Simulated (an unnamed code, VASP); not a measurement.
# ZnS2: VASP beside the unnamed code, part 2 of 2

One calculation is typed for both programs; each brings its own data sets. How far apart do they land? The cell is taken from a series of runs on this material, whose earlier steps may have relaxed, scaled, displaced or heated it; both programs get it as it stands.

VASP 6.6.1 and the unnamed code.

So far: Set-up; the unnamed code: single point, HSE06.

## Step 3: VASP: single point, HSE06

Level of this step: HSE06; plane waves and PAW (Zn, S) (VASP).

The same cell, functional and mesh now go to VASP, with its own data sets.

Lines of VASP's logs that name or quote its potential files are left out.

The run reads the wave functions of an earlier VASP run, which isn't shown here.

File INCAR:

```
SYSTEM = ZnS2
PREC = Accurate
ENCUT = 400
EDIFF = 1E-06
NELM = 100
ISMEAR = 0
SIGMA = 0.01
LREAL = .FALSE.
ALGO = Normal
LHFCALC = .TRUE.
AEXX = 0.25
GGA = PE
HFSCREEN = 0.208
LASPH = .TRUE.
NBANDS = 60
PRECFOCK = Fast
LORBIT = 11
LWAVE = .FALSE.
LCHARG = .FALSE.
KPAR = 8
NCORE = 2
ISIF = 2
```

File POSCAR:

```
ZnS2
1.0
    5.8274395148      0.0000000000      0.0000000000
    0.0000000000      5.8274395148      0.0000000000
    0.0000000000      0.0000000000      5.8274395148
Zn S
4 8
Direct
    0.5000000000      0.5000000000      0.0000000000
    0.5000000000      0.0000000000      0.5000000000
    0.0000000000      0.5000000000      0.5000000000
    0.0000000000      0.0000000000      0.0000000000
    0.1024092400      0.8975907600      0.3975907600
    0.8975907600      0.3975907600      0.1024092400
    0.3975907600      0.1024092400      0.8975907600
    0.6024092400      0.6024092400      0.6024092400
    0.8975907600      0.1024092400      0.6024092400
    0.1024092400      0.6024092400      0.8975907600
    0.6024092400      0.8975907600      0.1024092400
    0.3975907600      0.3975907600      0.3975907600
```

File KPOINTS:

```
Automatic mesh
0
Gamma
4 4 4
0 0 0
```

Potentials, in the order of the species: Zn and S (PBE family, release 64).

On the command line:

```sh
mpirun -np 16 vasp_std
```

Numbers of over 12 decimals in the logs are rounded to 6 here.

The log of the run:

```text
[banner, memory and clock lines left out]
running   16 mpi-ranks, on    1 nodes
 distrk:  each k-point on    2 cores,    8 groups
 distr:  one band on    2 cores,    1 groups

 POSCAR found type information on POSCAR ZnS
 POSCAR found :  2 types and      12 ions
 LDA part: xc-table for (Slater+PW92), standard interpolation
 found WAVECAR, reading the header
 POSCAR, INCAR and KPOINTS ok, starting setup
 FFT: planning ... GRIDC
 FFT: planning ... GRID_SOFT
 FFT: planning ... GRID
 reading WAVECAR
 the WAVECAR file was read successfully
 initial charge from wavefunction
 entering main loop
       N       E                     dE             d eps       ncg     rms          rms(c)
DAV:   1    -0.522300080867E+02   -0.52230E+02   -0.30692E+00  1696   0.392E+01    0.362E+00
DAV:   2    -0.522261611272E+02    0.38470E-02   -0.14302E+00  1740   0.127E+01    0.218E+00
DAV:   3    -0.522382452376E+02   -0.12084E-01   -0.16680E-01  1880   0.340E+00    0.133E+00
DAV:   4    -0.522390061139E+02   -0.76088E-03   -0.17565E-02  1508   0.848E-01    0.694E-01
DAV:   5    -0.522383872264E+02    0.61889E-03   -0.63253E-04  1588   0.152E-01    0.382E-01
DAV:   6    -0.522381922605E+02    0.19497E-03   -0.26436E-04  1440   0.861E-02    0.219E-01
DAV:   7    -0.522381252833E+02    0.66977E-04   -0.35670E-05  1468   0.281E-02    0.127E-01
DAV:   8    -0.522380991437E+02    0.26140E-04   -0.12001E-05  1428   0.173E-02    0.722E-02
DAV:   9    -0.522380878399E+02    0.11304E-04   -0.24305E-06  1008   0.723E-03    0.413E-02
DAV:  10    -0.522380826918E+02    0.51481E-05   -0.10066E-06   744   0.511E-03    0.239E-02
DAV:  11    -0.522380802169E+02    0.24749E-05   -0.39324E-07   736   0.326E-03    0.143E-02
DAV:  12    -0.522380789058E+02    0.13111E-05   -0.18740E-07   740   0.245E-03    0.865E-03
DAV:  13    -0.522380783019E+02    0.60390E-06   -0.80157E-08   732   0.170E-03
   1 F= -.52238078E+02 E0= -.52238078E+02  d E =-.394462E-19
```

Hardware: 16 MPI ranks of Intel Xeon Platinum 8259CL at 2.50GHz (Skylake/Cascade Lake), shared host.

OUTCAR, selected parts (step 3):

```text
ion  position               nearest neighbor table
   1  0.500  0.500  0.000-   6 2.47   7 2.47   8 2.47  10 2.47  11 2.47  12 2.47
   2  0.500  0.000  0.500-   5 2.47   7 2.47   8 2.47   9 2.47  11 2.47  12 2.47
   3  0.000  0.500  0.500-   5 2.47   6 2.47   8 2.47   9 2.47  10 2.47  12 2.47
   4  0.000  0.000  0.000-   5 2.47   6 2.47   7 2.47   9 2.47  10 2.47  11 2.47
   5  0.102  0.898  0.398-   9 2.07   3 2.47   4 2.47   2 2.47
   6  0.898  0.398  0.102-  10 2.07   3 2.47   4 2.47   1 2.47
   7  0.398  0.102  0.898-  11 2.07   2 2.47   4 2.47   1 2.47
   8  0.602  0.602  0.602-  12 2.07   2 2.47   3 2.47   1 2.47
   9  0.898  0.102  0.602-   5 2.07   3 2.47   4 2.47   2 2.47
  10  0.102  0.602  0.898-   6 2.07   3 2.47   4 2.47   1 2.47
  11  0.602  0.898  0.102-   7 2.07   2 2.47   4 2.47   1 2.47
  12  0.398  0.398  0.398-   8 2.07   2 2.47   3 2.47   1 2.47

  LATTYP: Found a simple cubic cell.
 ALAT       =     5.8274395148

 Subroutine GETGRP returns: Found 24 space group operations
 (whereof  6 operations were pure point group operations)

The static configuration has the point symmetry S_6 .
 The point group associated with its full space group is T_h .

 Found     11 irreducible k-points:

   k-points           NKPTS =     11   k-points in BZ     NKDIM =     64   number of bands    NBANDS=     60

   dimension x,y,z NGX =    40 NGY =   40 NGZ =   40
   dimension x,y,z NGXF=    80 NGYF=   80 NGZF=   80

   ENCUT  =  400.0 eV  29.40 Ry    5.42 a.u.   9.50  9.50  9.50*2*pi/ulx,y,z

   NELECT =      96.0000    total number of electrons

 k-points in reciprocal lattice and weights: Automatic mesh
   0.00000000  0.00000000  0.00000000       0.016
   0.25000000  0.00000000  0.00000000       0.094
   0.50000000  0.00000000  0.00000000       0.047
   0.25000000  0.25000000  0.00000000       0.188
   0.50000000  0.25000000  0.00000000       0.094
  -0.25000000  0.50000000  0.00000000       0.094
   0.50000000  0.50000000  0.00000000       0.047
   0.25000000  0.25000000  0.25000000       0.125
   0.50000000  0.25000000  0.25000000       0.188
   0.50000000  0.50000000  0.25000000       0.094
   0.50000000  0.50000000  0.50000000       0.016

  exchange ACFDT corr.  =         0.00000000  see jH, gK, PRB 81, 115126

 average (electrostatic) potential at core
       1 -26.1832       2 -26.1832       3 -26.1832       4 -26.1832       5 -83.2332
       6 -83.2332       7 -83.2332       8 -83.2332       9 -83.2332      10 -83.2332
      11 -83.2332      12 -83.2332

 E-fermi :   5.0342

 k-point     1 :       0.0000    0.0000    0.0000
  band No.  band energies     occupation
    ...
     44       4.1290      2.00000
     45       4.1290      2.00000
     46       4.1290      2.00000
     47       4.9742      2.00000
     48       4.9742      2.00000
     49       7.5357      0.00000
     50       9.0391      0.00000
     51       9.1040      0.00000
     52       9.1040      0.00000
     53       9.1040      0.00000
    ...

 k-point     2 :       0.2500    0.0000    0.0000
  band No.  band energies     occupation
    ...
     44       3.8000      2.00000
     45       3.8480      2.00000
     46       3.9414      2.00000
     47       4.3951      2.00000
     48       4.9311      2.00000
     49       7.8406      0.00000
     50       8.0691      0.00000
     51       8.5878      0.00000
     52       8.6954      0.00000
     53       9.6637      0.00000
    ...

 k-point     3 :       0.5000    0.0000    0.0000
  band No.  band energies     occupation
    ...
     44       2.7448      2.00000
     45       3.0550      2.00000
     46       3.0550      2.00000
     47       4.7491      2.00000
     48       4.7491      2.00000
     49       7.9648      0.00000
     50       7.9648      0.00000
     51       8.0406      0.00000
     52       8.0406      0.00000
     53       9.6948      0.00000
    ...

  Total        6.4782975      6.4782975      6.4782975      0.0000000      0.0000000      0.0000000
  in kB       52.4491130     52.4491130     52.4491130      0.0000000      0.0000000      0.0000000
  external PRESSURE =      52.4491130 kB  Pullay stress =       0.0000000 kB

  energy-cutoff  :      400.00
  volume of cell :      197.89
      direct lattice vectors                 reciprocal lattice vectors
     5.827439515  0.000000000  0.000000000     0.171601953  0.000000000  0.000000000
     0.000000000  5.827439515  0.000000000     0.000000000  0.171601953  0.000000000
     0.000000000  0.000000000  5.827439515     0.000000000  0.000000000  0.171601953

 POSITION                                       TOTAL-FORCE (eV/Angst)
 -----------------------------------------------------------------------------------
      2.91372      2.91372      0.00000         0.000000      0.000000     -0.000000
      2.91372      0.00000      2.91372         0.000000      0.000000     -0.000000
      0.00000      2.91372      2.91372         0.000000      0.000000     -0.000000
      0.00000      0.00000      0.00000         0.000000      0.000000     -0.000000
      0.59678      5.23066      2.31694        -0.303320      0.303320      0.303320
      5.23066      2.31694      0.59678         0.303320      0.303320     -0.303320
      2.31694      0.59678      5.23066         0.303320     -0.303320      0.303320
      3.51050      3.51050      3.51050        -0.303320     -0.303320     -0.303320
      5.23066      0.59678      3.51050         0.303320     -0.303320     -0.303320
      0.59678      3.51050      5.23066        -0.303320     -0.303320      0.303320
      3.51050      5.23066      0.59678        -0.303320      0.303320     -0.303320
      2.31694      2.31694      2.31694         0.303320      0.303320      0.303320
 -----------------------------------------------------------------------------------
    total drift:                                0.000001     -0.000000      0.000001

  FREE ENERGIE OF THE ION-ELECTRON SYSTEM (eV)
  ---------------------------------------------------
  free  energy   TOTEN  =       -52.2380783019 eV

  energy  without entropy=      -52.2380783019  energy(sigma->0) =      -52.23807830

 total charge
# of ion       s       p       d       tot
------------------------------------------
    1        0.443   0.438   9.863  10.744
    2        0.443   0.438   9.863  10.744
    3        0.443   0.438   9.863  10.744
    4        0.443   0.438   9.863  10.744
    5        1.339   2.377   0.000   3.716
    6        1.339   2.377   0.000   3.716
    7        1.339   2.377   0.000   3.716
    8        1.339   2.377   0.000   3.716
    9        1.339   2.377   0.000   3.716
   10        1.339   2.377   0.000   3.716
   11        1.339   2.377   0.000   3.716
   12        1.339   2.377   0.000   3.716
--------------------------------------------------
tot         12.483  20.771  39.451  72.705

[... 3 further parts left out ...]
```

The run ends at a pressure of 5.24 GPa, with forces up to 0.53 eV/Å.

## Step 4: Differences

Known differences besides the potentials themselves: exact exchange at q = 0 is treated differently, which shows on coarse meshes; VASP keeps PBE cores, the unnamed code makes them for the functional; fixed occupations in the unnamed code, narrow Gaussian smearing in VASP; the cutoff is 420 eV in the unnamed code and 400 eV in VASP; VASP takes a coarser grid for exact exchange (PRECFOCK = Fast). Total energies have different zeros and are not compared.

The two programs side by side:

```
              quantity  unnamed  VASP  difference
gap on the k mesh (eV)   2.485  2.493      -0.008
```

A gap on the mesh is an upper bound, since the band edges may lie between its points.

## Step 5: Summary of results

```
difference in gap on the k mesh (single point, HSE06) : -0.0080 eV
```

In words: The difference in gap on the k mesh is -0.0080 eV (single point, HSE06), within the 0.08 eV picked in this series as the mark of a large difference. How closely two codes agree says nothing of how well the functional describes the real material.

[Lines on the potential files, build, host, timing and source positions are cut from VASP's logs without a mark.]

[Logs are printed without paths, hosts, clocks, repeated set-up lines and the standing remarks that a program may print on its own settings, such as how far it seeks lower states.]

[Hosts, paths, dates, database ids (printed as entryN), source tags and the programs' standing remarks are cut or masked in the printed files.]

[VASP runs that did not converge can be left out without a line of their own.]
